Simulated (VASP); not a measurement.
# Which magnetic order does Mn3Si take?, part 3 of 3

Aim: compare collinear orders of Mn3Si. The start is a cell from a database of measured crystal structures.

VASP 6.6.1, plane waves and PAW; the level of theory is named at each step.

Still holding for the runs below: The magnetic state follows from one typed start and may not be the lowest.

So far. Step 4 (Magnetic order, 8 atoms, start order antiferro …): The largest moment at the end is 2.35 μB, and the moments of the cell sum to 0.00 μB.

### Step 5. Magnetic order, 8 atoms, start order antiferro q=(0,0,1/2) (run 2)

Level of this step: PBE, spin-polarised, from moments of both signs; plane waves and PAW (Mn_pv, Si) (VASP).

Contents of INCAR:

```
SYSTEM = Mn3Si
PREC = Accurate
ENCUT = 350
EDIFF = 1E-06
NELM = 150
ISMEAR = -1
SIGMA = 0.1
LREAL = .FALSE.
ALGO = Normal
GGA = PE
NBANDS = 62
ISPIN = 2
MAGMOM = 3.5 -3.5 3.5 -3.5 -3.5 3.5 0 0
LASPH = .TRUE.
LMAXMIX = 4
LORBIT = 11
LWAVE = .FALSE.
LCHARG = .FALSE.
KPAR = 4
AMIX = 0.2
BMIX = 1E-04
AMIX_MAG = 0.8
BMIX_MAG = 1E-04
```

Contents of POSCAR:

```
Mn3Si
1.0
    0.0000000000      2.8610000000      2.8610000000
    2.8610000000      0.0000000000      2.8610000000
    5.7220000000      5.7220000000      0.0000000000
Mn Si
6 2
Direct
    0.5000000000      0.5000000000      0.2500000000
    0.5000000000      0.5000000000      0.7500000000
    0.2500000000      0.2500000000      0.1250000000
    0.2500000000      0.2500000000      0.6250000000
    0.7500000000      0.7500000000      0.3750000000
    0.7500000000      0.7500000000      0.8750000000
    0.0000000000      0.0000000000      0.0000000000
    0.0000000000      0.0000000000      0.5000000000
```

Contents of KPOINTS:

```
Automatic mesh
0
Gamma
10 10 5
0 0 0
```

The projector-augmented-wave data sets are Mn_pv and Si (PBE family, release 64).

Started as:

```bash
$ mpirun -np 4 vasp_std
```

Output:

```text
[banner, memory and clock lines left out]
running    4 mpi-ranks, on    1 nodes
[...]
LDA part: xc-table for (Slater+PW92), standard interpolation
 [... a notice as in an earlier step ...]

 POSCAR, INCAR and KPOINTS ok, starting setup
[...]
entering main loop
       N       E                     dE             d eps       ncg     rms          rms(c)
DAV:   1     0.965846834771E+03    0.96585E+03   -0.36942E+04 14840   0.141E+03
DAV:   2     0.416966008003E+01   -0.96168E+03   -0.91034E+03 14390   0.464E+02
DAV:   3    -0.711940831968E+02   -0.75364E+02   -0.71479E+02 15114   0.147E+02
DAV:   4    -0.732136854223E+02   -0.20196E+01   -0.20025E+01 16176   0.242E+01
[...]
DAV:  26    -0.674190274192E+02   -0.66651E-06   -0.15845E-05 16726   0.266E-02    0.681E-03
DAV:  27    -0.674190289452E+02   -0.15260E-05   -0.16461E-05 15380   0.371E-02    0.325E-03
DAV:  28    -0.674190291809E+02   -0.23568E-06   -0.28431E-06 10234   0.113E-02
   1 F= -.67419029E+02 E0= -.67297527E+02  d E =-.243005E+00  mag=    -0.0000
```

Wall time 3.8 min (4 MPI ranks of Intel Xeon Platinum 8375C at 2.90GHz (Ice Lake), shared host); peak memory 1.6 GiB; 15 min of CPU time.

Parts of OUTCAR (step 5):

```text
  Total       -6.6330512     -6.6330512     -6.6330512     -0.0341128      0.0341128      0.0341128
  in kB     -113.4515324   -113.4515324   -113.4515324     -0.5834650      0.5834650      0.5834650
  external PRESSURE =    -113.4515324 kB  Pullay stress =       0.0000000 kB

 POSITION                                       TOTAL-FORCE (eV/Angst)
 -----------------------------------------------------------------------------------
      2.86100      2.86100      2.86100         0.000016      0.000016     -0.000016
      5.72200      5.72200      2.86100         0.000016      0.000016     -0.000016
      1.43050      1.43050      1.43050         0.057920      0.057920     -0.057920
      4.29150      4.29150      1.43050         0.057920      0.057920     -0.057920
      4.29150      4.29150      4.29150        -0.058023     -0.058023      0.058023
      7.15250      7.15250      4.29150        -0.058023     -0.058023      0.058023
      0.00000      0.00000      0.00000         0.000087      0.000087     -0.000087
      2.86100      2.86100      0.00000         0.000087      0.000087     -0.000087
 -----------------------------------------------------------------------------------
    total drift:                                0.000008      0.000008     -0.000008

  FREE ENERGIE OF THE ION-ELECTRON SYSTEM (eV)
  ---------------------------------------------------
  free  energy   TOTEN  =       -67.4190291809 eV

  energy  without entropy=      -67.1760243636  energy(sigma->0) =      -67.29752677

 magnetization (x)
# of ion       s       p       d       tot
------------------------------------------
    1        0.020   0.025   2.305   2.350
    2       -0.020  -0.025  -2.305  -2.350
    3       -0.006  -0.009  -0.548  -0.563
    4        0.006   0.009   0.548   0.563
    5       -0.006  -0.009  -0.550  -0.565
    6        0.006   0.009   0.550   0.565
    7       -0.000  -0.000   0.000  -0.000
    8        0.000   0.000   0.000   0.000
--------------------------------------------------
tot          0.000   0.000   0.000   0.000

[... 2 parts as in an earlier step ...]

[... 1 further part left out ...]
[key lines of the parts left out:]
E-fermi :  10.1892
```

The largest moment at the end is 2.35 μB, and the moments of the cell sum to 0.00 μB.

### Step 6. Magnetic order, 8 atoms, start order antiferro q=(0,0,1/2) (run 3)

Edit INCAR of step 5 so:

```diff
@@ -12,3 +12,3 @@
 ISPIN = 2
-MAGMOM = 3.5 -3.5 3.5 -3.5 -3.5 3.5 0 0
+MAGMOM = 3.5 -3.5 -3.5 3.5 -3.5 3.5 0 0
 LASPH = .TRUE.
```

POSCAR is that of step 5.

KPOINTS is that of step 5.

Started as:

```bash
$ mpirun -np 4 vasp_std
```

Output:

```text
[... set-up lines as in an earlier step ...]
 entering main loop
       N       E                     dE             d eps       ncg     rms          rms(c)
DAV:   1     0.966126768063E+03    0.96613E+03   -0.36928E+04 14840   0.141E+03
DAV:   2     0.413240455832E+01   -0.96199E+03   -0.91063E+03 14384   0.464E+02
DAV:   3    -0.716124146823E+02   -0.75745E+02   -0.71796E+02 15212   0.147E+02
DAV:   4    -0.736637537487E+02   -0.20513E+01   -0.20343E+01 16044   0.243E+01
[...]
DAV:  18    -0.674190272783E+02   -0.10356E-05   -0.10820E-05 13496   0.159E-02    0.105E-02
DAV:  19    -0.674190289642E+02   -0.16860E-05   -0.48612E-06 10118   0.143E-02    0.495E-03
DAV:  20    -0.674190293130E+02   -0.34881E-06   -0.31607E-06 10836   0.933E-03
   1 F= -.67419029E+02 E0= -.67297530E+02  d E =-.242998E+00  mag=    -0.0000
```

The job ended after 2.6 min (4 MPI ranks; peak memory 1.6 GiB; 10 min of CPU time).

OUTCAR, selected parts (step 6):

```text
  Total       -6.6403120     -6.6403120     -6.6403120     -0.0342065      0.0342065      0.0342065
  in kB     -113.5757218   -113.5757218   -113.5757218     -0.5850676      0.5850676      0.5850676
  external PRESSURE =    -113.5757218 kB  Pullay stress =       0.0000000 kB

 POSITION                                       TOTAL-FORCE (eV/Angst)
 -----------------------------------------------------------------------------------
      2.86100      2.86100      2.86100        -0.000000      0.000000      0.000000
      5.72200      5.72200      2.86100        -0.000000      0.000000      0.000000
      1.43050      1.43050      1.43050         0.058048      0.058048     -0.058048
      4.29150      4.29150      1.43050         0.058048      0.058048     -0.058048
      4.29150      4.29150      4.29150        -0.058048     -0.058048      0.058048
      7.15250      7.15250      4.29150        -0.058048     -0.058048      0.058048
      0.00000      0.00000      0.00000        -0.000000      0.000000      0.000000
      2.86100      2.86100      0.00000        -0.000000      0.000000      0.000000
 -----------------------------------------------------------------------------------
    total drift:                                0.000000      0.000000      0.000000

  FREE ENERGIE OF THE ION-ELECTRON SYSTEM (eV)
  ---------------------------------------------------
  free  energy   TOTEN  =       -67.4190293130 eV

  energy  without entropy=      -67.1760308880  energy(sigma->0) =      -67.29753010

 magnetization (x)
# of ion       s       p       d       tot
------------------------------------------
    1        0.020   0.025   2.305   2.350
    2       -0.020  -0.025  -2.305  -2.350
    3       -0.006  -0.009  -0.549  -0.564
    4        0.006   0.009   0.549   0.564
    5       -0.006  -0.009  -0.549  -0.564
    6        0.006   0.009   0.549   0.564
    7        0.000   0.000   0.000   0.000
    8        0.000   0.000   0.000   0.000
--------------------------------------------------
tot          0.000   0.000  -0.000  -0.000

[... 2 parts as in an earlier step ...]

[... 1 further part left out ...]
[key lines of the parts left out:]
E-fermi :  10.1893
```

The largest moment at the end is 2.35 μB, and the moments of the cell sum to 0.00 μB.

### Step 7. Magnetic order, 8 atoms, start order antiferro q=(0,1/2,1/2) (run 2)

Edit INCAR of step 6 so:

```diff
@@ -12,3 +12,3 @@
 ISPIN = 2
-MAGMOM = 3.5 -3.5 -3.5 3.5 -3.5 3.5 0 0
+MAGMOM = 3.5 -3.5 3.5 -3.5 3.5 -3.5 0 0
 LASPH = .TRUE.
```

Contents of POSCAR:

```
Mn3Si
1.0
    0.0000000000      2.8610000000      2.8610000000
    5.7220000000      0.0000000000      5.7220000000
    5.7220000000      2.8610000000      2.8610000000
Mn Si
6 2
Direct
    0.5000000000      0.0000000000      0.5000000000
    0.5000000000      0.5000000000      0.5000000000
    0.2500000000      0.0000000000      0.2500000000
    0.2500000000      0.5000000000      0.2500000000
    0.7500000000      0.0000000000      0.7500000000
    0.7500000000      0.5000000000      0.7500000000
    0.0000000000      0.0000000000      0.0000000000
    0.0000000000      0.5000000000      0.0000000000
```

Contents of KPOINTS:

```
Automatic mesh
0
Gamma
10 5 10
0 0 0
```

Started as:

```bash
$ mpirun -np 4 vasp_std
```

Output:

```text
[... set-up lines as in an earlier step ...]
 entering main loop
       N       E                     dE             d eps       ncg     rms          rms(c)
DAV:   1     0.964216001384E+03    0.96422E+03   -0.36963E+04 27728   0.141E+03
DAV:   2     0.406781406409E+01   -0.96015E+03   -0.90818E+03 26824   0.463E+02
DAV:   3    -0.712109094763E+02   -0.75279E+02   -0.71445E+02 28246   0.146E+02
DAV:   4    -0.732510326386E+02   -0.20401E+01   -0.20227E+01 29714   0.241E+01
[...]
DAV:  22    -0.673615342845E+02   -0.12278E-04   -0.13349E-04 27786   0.108E-01    0.103E-02
DAV:  23    -0.673615356468E+02   -0.13623E-05   -0.38474E-06 26028   0.120E-02    0.467E-03
DAV:  24    -0.673615357665E+02   -0.11978E-06   -0.69606E-07 14322   0.482E-03
   1 F= -.67361536E+02 E0= -.67224826E+02  d E =-.273420E+00  mag=     0.0000
```

Elapsed: 7.9 min, on 4 MPI ranks; peak memory 2.4 GiB.

OUTCAR, selected parts (step 7):

```text
  Total       -7.2238223     -7.2751735     -7.2751735      0.0000000     -0.0001833      0.0000000
  in kB     -123.5560663   -124.4343749   -124.4343749      0.0000000     -0.0031351      0.0000000
  external PRESSURE =    -124.1416054 kB  Pullay stress =       0.0000000 kB

 POSITION                                       TOTAL-FORCE (eV/Angst)
 -----------------------------------------------------------------------------------
      2.86100      2.86100      2.86100        -0.000000      0.000000      0.000000
      5.72200      2.86100      5.72200        -0.000000      0.000000      0.000000
      1.43050      1.43050      1.43050        -0.000070      0.000000     -0.000000
      4.29150      1.43050      4.29150        -0.000070      0.000000      0.000000
      4.29150      4.29150      4.29150         0.000070     -0.000000      0.000000
      7.15250      4.29150      7.15250         0.000070     -0.000000     -0.000000
      0.00000      0.00000      0.00000        -0.000000      0.000000      0.000000
      2.86100      0.00000      2.86100        -0.000000      0.000000      0.000000
 -----------------------------------------------------------------------------------
    total drift:                                0.000000      0.000000      0.000000

  FREE ENERGIE OF THE ION-ELECTRON SYSTEM (eV)
  ---------------------------------------------------
  free  energy   TOTEN  =       -67.3615357665 eV

  energy  without entropy=      -67.0881162249  energy(sigma->0) =      -67.22482600

 magnetization (x)
# of ion       s       p       d       tot
------------------------------------------
    1        0.018   0.024   2.195   2.236
    2       -0.018  -0.024  -2.195  -2.236
    3        0.000   0.000   0.001   0.001
    4       -0.000  -0.000  -0.001  -0.001
    5        0.000   0.000   0.001   0.001
    6       -0.000  -0.000  -0.001  -0.001
    7       -0.005   0.007   0.000   0.001
    8        0.005  -0.007   0.000  -0.001
--------------------------------------------------
tot          0.000   0.000   0.000   0.000

[... 1 part as in an earlier step ...]

[... 2 further parts left out ...]
[key lines of the parts left out:]
E-fermi :  10.1339
```

The largest moment at the end is 2.24 μB, and the moments of the cell sum to 0.00 μB.

### Step 8. Summary

This step: collinear magnetic orders, PBE; plane waves and PAW (VASP 6.6.1).

No new run; the numbers come from the runs before.

This step gave:

| Property | Result |
| --- | --- |
| mean moment in the lowest run | 1.443 μB |

Orders, by row:

| order | signs | energy above the lowest (meV/magnetic atom) | total moment (μB) | mean moment on carriers (μB) | gap on the mesh (eV) | signs at the end, of the atoms given a moment |
| --- | --- | --- | --- | --- | --- | --- |
| ferro | +++ | 0 | 1.026 | 1.443 | 0 | +-- |
| antiferro q=(0,1/2,1/2) | +-+--+ | 26.97 | 0 | 0.7473 | 0 | +-0000 |
| antiferro q=(0,0,1/2) | +-+-+- | 14.86 | 0 | 1.159 | 0 | +--+-+ |
| antiferro q=(0,0,1/2) | +-+--+ | 14.85 | 0 | 1.159 | 0 | +--+-+ |
| antiferro q=(0,0,1/2) | +--+-+ | 14.85 | 0 | 1.159 | 0 | +--+-+ |
| antiferro q=(0,1/2,1/2) | +-+-+- | 26.97 | 0 | 0.746 | 0 | +-0000 |

### Step 9. Summary of results

* lowest order: a state other than those typed
* mean moment in the lowest run: 1.44 μB

The lowest run started as ferro and holds 1.44 μB on average over the atoms that were given a moment; the next state, from antiferro q=(0,0,1/2), lies 14.8 meV a magnetic atom higher. The runs hold very different moments, so the differences mix spin states with orders. It ends with the signs +-- and a net moment of 1.03 μB a cell: opposed moments that don't cancel. The starts ferro, antiferro q=(0,1/2,1/2), antiferro q=(0,0,1/2), antiferro q=(0,0,1/2) and antiferro q=(0,1/2,1/2) ended with other signs than typed, or lost moments. The cell was not relaxed for each state; their pressures run from -12.4 to -8.8 GPa, which can move the order. Only these collinear orders were tried, and their comparison leaves spin-orbit coupling out.

[Lines on the potential files, build, host, timing and source positions are cut from VASP's logs without a mark.]

[Logs are printed without paths, hosts, clocks, repeated set-up lines and the standing remarks that a program may print on its own settings, such as how far it seeks lower states.]

[Hosts, paths, dates, database ids (printed as entryN), source tags and the programs' standing remarks are cut or masked in the printed files.]

[Runs that stopped without an error message from VASP are left out.]

[In band tables of VASP the shares of atoms and orbitals are scaled to a sum of 1 inside the atoms' spheres.]
